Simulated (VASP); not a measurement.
# LiCuS2 (Pnnm) in VASP: single point with PBEsol+U

Aim: the single point of LiCuS2 with PBEsol+U.

All numbers are computed with VASP 6.6.1; they aren't measurements. Logs are shortened: lines on timing, memory, paths and dates and some standing lists are left out, and cuts for length are marked.

### 1 The cell of the first run

Symmetry: Pnnm, No. 58, orthorhombic system. The conventional cell has a = 5.966 Å, b = 6.655 Å, c = 3.375 Å, α = 90.00°, β = 90.00°, γ = 90.00°. Within 3.1 Å of Cu (site symmetry 2/m) lie 6 S at 2.22 to 3.03 Å and 2 Li at 2.98 Å. Within 2.9 Å of S (site symmetry m) lie 2 Cu at 2.22 Å and 3 Li at 2.60 to 2.72 Å and 1 S at 2.89 Å. Within 3.4 Å of Li (site symmetry 2/m) lie 6 S at 2.60 to 2.72 Å and 2 Cu at 2.98 Å and 2 Li at 3.37 Å.

### 2 Single point, PBEsol+U, collinear spin

Contents of INCAR:

```
PREC = Accurate
ENCUT = 520
EDIFF = 1E-6
ISMEAR = -1
SIGMA = 0.02
LREAL = False
LASPH = True
NELM = 150
ALGO = Normal
ISIF = 2
LWAVE = False
LCHARG = False
ISPIN = 2
MAGMOM = 2 2 0 0 0 0 0 0
LORBIT = 11
LMAXMIX = 4
LDAU = True
LDAUTYPE = 2
LDAUL = 2 -1 -1
LDAUU = 6 0 0
LDAUJ = 0 0 0
LDAUPRINT = 1
GGA = PS
NBANDS = 40
```

Contents of KPOINTS:

```
Automatic mesh
0
Gamma
  4 3 6
```

Contents of POSCAR:

```
LiCuS2
1.0
    5.9655430000      0.0000000000      0.0000000000
    0.0000000000      6.6546110000      0.0000000000
    0.0000000000      0.0000000000      3.3749930000
Cu S Li
2 4 2
Direct
    0.5000000000      0.5000000000      0.5000000000
    0.0000000000      0.0000000000      0.0000000000
    0.8195163474      0.1451343641      0.5000000000
    0.6804836526      0.6451343641      0.0000000000
    0.3195163474      0.3548656359      0.0000000000
    0.1804836526      0.8548656359      0.5000000000
    0.5000000000      0.0000000000      0.0000000000
    0.0000000000      0.5000000000      0.5000000000
```

Potentials or basis: VASP PAW PBE potentials, release 64 (Cu, S, Li_sv).

Launch:

```sh
cat potpaw_PBE.64/Cu/POTCAR potpaw_PBE.64/S/POTCAR potpaw_PBE.64/Li_sv/POTCAR > POTCAR
mpirun -np 1 vasp_std > vasp.out
```

OUTCAR:

```text
PREC = Accurate
   ENCUT = 520
   EDIFF = 1E-6
   ISMEAR = -1
   LREAL = False
   LASPH = True
   NELM = 150
   ISIF = 2
   ISPIN = 2
   LORBIT = 11
   GGA = PS

 ion  position               nearest neighbor table
   1  0.500  0.500  0.500-   4 2.22   5 2.22   4 2.22   5 2.22
   2  0.000  0.000  0.000-   3 2.22   6 2.22   3 2.22   6 2.22
   3  0.820  0.145  0.500-   2 2.22   2 2.22   8 2.60
   4  0.680  0.645  0.000-   1 2.22   1 2.22   7 2.60
   5  0.320  0.355  0.000-   1 2.22   1 2.22   7 2.60
   6  0.180  0.855  0.500-   2 2.22   2 2.22   8 2.60
   7  0.500  0.000  0.000-   4 2.60   5 2.60
   8  0.000  0.500  0.500-   3 2.60   6 2.60

  LATTYP: Found a simple orthorhombic cell.
 ALAT       =     3.3749930000
 B/A-ratio  =     1.7675719624
 C/A-ratio  =     1.9717406821

  Lattice vectors:

 A1 = (   0.0000000000,   0.0000000000,   3.3749930000)
 A2 = (   5.9655430000,   0.0000000000,   0.0000000000)
 A3 = (   0.0000000000,   6.6546110000,   0.0000000000)

Analysis of symmetry for initial positions (statically):
=====================================================================
 Subroutine PRICEL returns:
 Original cell was already a primitive cell.

 Routine SETGRP: Setting up the symmetry group for a
 simple orthorhombic supercell.

 Subroutine GETGRP returns: Found  8 space group operations
 (whereof  4 operations were pure point group operations)
 out of a pool of  8 trial point group operations.

The static configuration has the point symmetry C_2h.
 The point group associated with its full space group is D_2h.

Analysis of symmetry for dynamics (positions and initial velocities):
=====================================================================
 Subroutine PRICEL returns:
 Original cell was already a primitive cell.

 Routine SETGRP: Setting up the symmetry group for a
 simple orthorhombic supercell.

 Subroutine GETGRP returns: Found  8 space group operations
 (whereof  4 operations were pure point group operations)
 out of a pool of  8 trial point group operations.

The dynamic configuration has the point symmetry C_2h.
 The point group associated with its full space group is D_2h.

Analysis of structural, dynamic, and magnetic symmetry:
=====================================================================
 Subroutine PRICEL returns:
 Original cell was already a primitive cell.

 Routine SETGRP: Setting up the symmetry group for a
 simple orthorhombic supercell.

 Subroutine GETGRP returns: Found  8 space group operations
 (whereof  4 operations were pure point group operations)
 out of a pool of  8 trial point group operations.

The overall configuration has the point symmetry C_2h.
 The point group associated with its full space group is D_2h.

 Subroutine INISYM returns: Found  8 space group operations
 (whereof  4 operations are pure point group operations),
 and found     1 'primitive' translations

----------------------------------------------------------------------------------------

                                     Primitive cell

  volume of cell :     133.9817

  direct lattice vectors                    reciprocal lattice vectors
     5.965543000  0.000000000  0.000000000     0.167629334  0.000000000  0.000000000
     0.000000000  6.654611000  0.000000000     0.000000000  0.150271744  0.000000000
     0.000000000  0.000000000  3.374993000     0.000000000  0.000000000  0.296296911

  length of vectors
     5.965543000  6.654611000  3.374993000     0.167629334  0.150271744  0.296296911

  position of ions in fractional coordinates (direct lattice)
     0.500000000  0.500000000  0.500000000
     0.000000000  0.000000000  0.000000000
     0.819516347  0.145134364  0.500000000
     0.680483653  0.645134364  0.000000000
     0.319516347  0.354865636  0.000000000
     0.180483653  0.854865636  0.500000000
     0.500000000  0.000000000  0.000000000
[... 128 lines left out ...]

 onsite density matrix

spin component  1

  0.9586  0.0000 -0.0029  0.0000  0.0001
  0.0000  0.8944  0.0000 -0.0788  0.0000
 -0.0029  0.0000  0.9613  0.0000  0.0008
  0.0000 -0.0788  0.0000  0.8748  0.0000
  0.0001  0.0000  0.0008  0.0000  0.9648

spin component  2

  0.9586  0.0000 -0.0028  0.0000  0.0001
  0.0000  0.8944  0.0000 -0.0788  0.0000
 -0.0028  0.0000  0.9613  0.0000  0.0008
  0.0000 -0.0788  0.0000  0.8748  0.0000
  0.0001  0.0000  0.0008  0.0000  0.9648

 occupancies and eigenvectors

  o =  0.8052  v =  0.0000  0.6621  0.0000  0.7495  0.0000  0.0000  0.0000  0.0000  0.0000  0.0000      0.0000  0.0000  0.0000  0.0000  0.0000  0.0000  0.0000  0.0000  0.0000  0.0000
  o =  0.8052  v =  0.0000  0.0000  0.0000  0.0000  0.0000  0.0000 -0.6621  0.0000 -0.7495 -0.0000      0.0000  0.0000  0.0000  0.0000  0.0000  0.0000  0.0000  0.0000  0.0000  0.0000
  o =  0.9567  v =  0.8390  0.0000  0.5407 -0.0000 -0.0613  0.0000  0.0000  0.0000  0.0000  0.0000      0.0000  0.0000  0.0000  0.0000  0.0000  0.0000  0.0000  0.0000  0.0000  0.0000
  o =  0.9568  v =  0.0000  0.0000  0.0000  0.0000  0.0000  0.8398 -0.0000  0.5393  0.0000 -0.0625      0.0000  0.0000  0.0000  0.0000  0.0000  0.0000  0.0000  0.0000  0.0000  0.0000
  o =  0.9629  v =  0.0000  0.0000  0.0000  0.0000  0.0000 -0.5318 -0.0000  0.7939  0.0000 -0.2949      0.0000  0.0000  0.0000  0.0000  0.0000  0.0000  0.0000  0.0000  0.0000  0.0000
  o =  0.9629  v = -0.5334 -0.0000  0.7949  0.0000 -0.2891  0.0000  0.0000  0.0000  0.0000  0.0000      0.0000  0.0000  0.0000  0.0000  0.0000  0.0000  0.0000  0.0000  0.0000  0.0000
  o =  0.9640  v =  0.0000  0.0000  0.0000  0.0000  0.0000 -0.0000  0.7495  0.0000 -0.6621  0.0000      0.0000  0.0000  0.0000  0.0000  0.0000  0.0000  0.0000  0.0000  0.0000  0.0000
  o =  0.9640  v =  0.0000 -0.7495 -0.0000  0.6621 -0.0000  0.0000  0.0000  0.0000  0.0000  0.0000      0.0000  0.0000  0.0000  0.0000  0.0000  0.0000  0.0000  0.0000  0.0000  0.0000
  o =  0.9650  v =  0.1076  0.0000 -0.2753 -0.0000 -0.9553  0.0000  0.0000  0.0000  0.0000  0.0000      0.0000  0.0000  0.0000  0.0000  0.0000  0.0000  0.0000  0.0000  0.0000  0.0000
  o =  0.9650  v =  0.0000  0.0000  0.0000  0.0000  0.0000  0.1094  0.0000 -0.2809 -0.0000 -0.9535      0.0000  0.0000  0.0000  0.0000  0.0000  0.0000  0.0000  0.0000  0.0000  0.0000

atom =   2  type =  1  l = 2

 onsite density matrix

spin component  1

  0.9586  0.0000  0.0029  0.0000 -0.0001
  0.0000  0.8944  0.0000  0.0788  0.0000
  0.0029  0.0000  0.9613  0.0000  0.0008
  0.0000  0.0788  0.0000  0.8748  0.0000
 -0.0001  0.0000  0.0008  0.0000  0.9648

spin component  2

  0.9586  0.0000  0.0028  0.0000 -0.0001
  0.0000  0.8944  0.0000  0.0788  0.0000
  0.0028  0.0000  0.9613  0.0000  0.0008
  0.0000  0.0788  0.0000  0.8748  0.0000
 -0.0001  0.0000  0.0008  0.0000  0.9648

 occupancies and eigenvectors

  o =  0.8052  v =  0.0000 -0.6621 -0.0000  0.7495 -0.0000  0.0000  0.0000  0.0000  0.0000  0.0000      0.0000  0.0000  0.0000  0.0000  0.0000  0.0000  0.0000  0.0000  0.0000  0.0000
  o =  0.8052  v =  0.0000  0.0000  0.0000  0.0000  0.0000  0.0000 -0.6621 -0.0000  0.7495 -0.0000      0.0000  0.0000  0.0000  0.0000  0.0000  0.0000  0.0000  0.0000  0.0000  0.0000
  o =  0.9567  v =  0.8390 -0.0000 -0.5407 -0.0000  0.0613  0.0000  0.0000  0.0000  0.0000  0.0000      0.0000  0.0000  0.0000  0.0000  0.0000  0.0000  0.0000  0.0000  0.0000  0.0000
  o =  0.9568  v =  0.0000  0.0000  0.0000  0.0000  0.0000  0.8398 -0.0000 -0.5393 -0.0000  0.0625      0.0000  0.0000  0.0000  0.0000  0.0000  0.0000  0.0000  0.0000  0.0000  0.0000
  o =  0.9629  v =  0.0000  0.0000  0.0000  0.0000  0.0000  0.5318  0.0000  0.7939  0.0000 -0.2949      0.0000  0.0000  0.0000  0.0000  0.0000  0.0000  0.0000  0.0000  0.0000  0.0000
  o =  0.9629  v = -0.5334  0.0000 -0.7949  0.0000  0.2891  0.0000  0.0000  0.0000  0.0000  0.0000      0.0000  0.0000  0.0000  0.0000  0.0000  0.0000  0.0000  0.0000  0.0000  0.0000
  o =  0.9640  v =  0.0000  0.0000  0.0000  0.0000  0.0000 -0.0000  0.7495  0.0000  0.6621  0.0000      0.0000  0.0000  0.0000  0.0000  0.0000  0.0000  0.0000  0.0000  0.0000  0.0000
  o =  0.9640  v =  0.0000  0.7495  0.0000  0.6621  0.0000  0.0000  0.0000  0.0000  0.0000  0.0000      0.0000  0.0000  0.0000  0.0000  0.0000  0.0000  0.0000  0.0000  0.0000  0.0000
  o =  0.9650  v = -0.1076  0.0000 -0.2753  0.0000 -0.9553  0.0000  0.0000  0.0000  0.0000  0.0000      0.0000  0.0000  0.0000  0.0000  0.0000  0.0000  0.0000  0.0000  0.0000  0.0000
  o =  0.9650  v =  0.0000  0.0000  0.0000  0.0000  0.0000 -0.1094  0.0000 -0.2809  0.0000 -0.9535      0.0000  0.0000  0.0000  0.0000  0.0000  0.0000  0.0000  0.0000  0.0000  0.0000

 number of electron      51.9999999 magnetization      -0.0001447

 Free energy of the ion-electron system (eV)
  ---------------------------------------------------
  ext. energy  EPLUGINS =         0.00000000
  ---------------------------------------------------
  free energy    TOTEN  =       -30.42586551 eV

  energy without entropy =      -30.42586493  energy(sigma->0) =      -30.42586522

 E-fermi :   3.9313     XC(G=0):  -9.8269

 val. band max:        3.7296508479   @ k =   0.0000   0.0000   0.0000
 cond. band min:       4.1743603552   @ k =   0.0000   0.0000   0.5000
 fundamental gap:      0.4447095073
 Fermi energy:         3.9312907340

 spin component 1

 k-point     1 :       0.0000    0.0000    0.0000
  band No.  band energies     occupation
      1     -40.8550      1.00000
      2     -40.8549      1.00000
      3      -9.9462      1.00000
      4      -9.1184      1.00000
      5      -8.2233      1.00000
      6      -8.0854      1.00000
[... 973 lines left out ...]
     37      11.7996      0.00000
     38      11.7996      0.00000
 Fermi energy:         3.9312907340

 spin component 2

 k-point     1 :       0.0000    0.0000    0.0000
  band No.  band energies     occupation
      1     -40.8550      1.00000
      2     -40.8549      1.00000
      3      -9.9462      1.00000
      4      -9.1184      1.00000
      5      -8.2234      1.00000
      6      -8.0854      1.00000
[... 973 lines left out ...]
     37      11.7996      0.00000
     38      11.7996      0.00000
 [bands above 38 left out]

------------------------ aborting loop because EDIFF is reached ----------------------------------------

  FORCE on cell =-STRESS in cart. coord.  units (eV):
  Direction    XX          YY          ZZ          XY          YZ          ZX
  --------------------------------------------------------------------------------------
  -------------------------------------------------------------------------------------
  Total       -2.4678409     -2.3362593     -2.7824411     -0.0000000      0.0000000      0.0000000
  in kB      -29.5108837    -27.9374070    -33.2729291     -0.0000000      0.0000000      0.0000000
  external PRESSURE =     -30.2404066 kB  Pullay stress =       0.0000000 kB

 VOLUME and BASIS-vectors are now :
 -----------------------------------------------------------------------------
  energy-cutoff  :      520.00
  volume of cell :      133.98
      direct lattice vectors                 reciprocal lattice vectors
     5.965543000  0.000000000  0.000000000     0.167629334  0.000000000  0.000000000
     0.000000000  6.654611000  0.000000000     0.000000000  0.150271744  0.000000000
     0.000000000  0.000000000  3.374993000     0.000000000  0.000000000  0.296296911

 POSITION                                       TOTAL-FORCE (eV/Angst)
 -----------------------------------------------------------------------------------
      2.98277      3.32731      1.68750         0.000000      0.000000      0.000000
      0.00000      0.00000      0.00000         0.000000      0.000000      0.000000
      4.88886      0.96581      1.68750         0.145217     -0.150644      0.000000
      4.05945      4.29312      0.00000        -0.145217     -0.150644      0.000000
      1.90609      2.36149      0.00000         0.145217      0.150644      0.000000
      1.07668      5.68880      1.68750        -0.145217      0.150644      0.000000
      2.98277      0.00000      0.00000         0.000000      0.000000      0.000000
      0.00000      3.32731      1.68750         0.000000      0.000000      0.000000
 -----------------------------------------------------------------------------------
    total drift:                                0.000000     -0.000000      0.000000

  FREE ENERGIE OF THE ION-ELECTRON SYSTEM (eV)
  ---------------------------------------------------
  free  energy   TOTEN  =       -30.4258655120 eV

  energy  without entropy=      -30.4258649305  energy(sigma->0) =      -30.42586522

 total charge

# of ion       s       p       d       tot
------------------------------------------
    1        0.435   0.469   9.285  10.189
    2        0.435   0.469   9.285  10.189
    3        1.343   2.308   0.000   3.651
    4        1.343   2.308   0.000   3.651
    5        1.343   2.308   0.000   3.651
    6        1.343   2.308   0.000   3.651
    7        2.009   0.042   0.000   2.052
    8        2.009   0.042   0.000   2.052
--------------------------------------------------
tot         10.263  10.254  18.570  39.087

 magnetization (x)

# of ion       s       p       d       tot
------------------------------------------
    1        0.000   0.000  -0.000  -0.000
    2        0.000   0.000  -0.000  -0.000
    3       -0.000  -0.000   0.000  -0.000
    4       -0.000  -0.000   0.000  -0.000
    5       -0.000  -0.000   0.000  -0.000
    6       -0.000  -0.000   0.000  -0.000
    7       -0.000  -0.000   0.000  -0.000
    8       -0.000  -0.000   0.000  -0.000
--------------------------------------------------
tot         -0.000  -0.000  -0.000  -0.000
```

Run time: 4.5 min. Hardware: 1 thread of Intel Xeon Platinum 8259CL at 2.50GHz (Skylake/Cascade Lake), shared host; peak memory 0.41 GiB.

Results:

```
Free energy                                           : -30.4259 eV
Largest force                                         : 0.209 eV/Å
Band gap on the k mesh                                : 0.44 eV (least direct gap 0.86 eV)
Net moment                                            : 0.00 μB per cell
Valence electrons inside the program's atomic spheres : Cu 10.19; S 3.65; Li 2.05
```

Forces on the atoms (eV/Å):
```
Cu   0.000  0.000  0.000
Cu   0.000  0.000  0.000
S    0.145 -0.151  0.000
S   -0.145 -0.151  0.000
S    0.145  0.151  0.000
S   -0.145  0.151  0.000
Li   0.000  0.000  0.000
Li   0.000  0.000  0.000
```

Eigenvalues of the final occupation matrices:
```tsv
site	spin	trace	eigenvalues
site 1 d	1	4.65	0.81 0.96 0.96 0.96 0.97
site 1 d	2	4.65	0.81 0.96 0.96 0.96 0.97
site 2 d	1	4.65	0.81 0.96 0.96 0.96 0.97
site 2 d	2	4.65	0.81 0.96 0.96 0.96 0.97
```

Caveat: the cutoff is under 1.25 times the usual one of these potentials, so pressure, stress and relaxed cells hold a basis-set (Pulay) error; the PAW data sets were made with another functional, which shifts forces and pressure a little. A k mesh can miss the band edges.
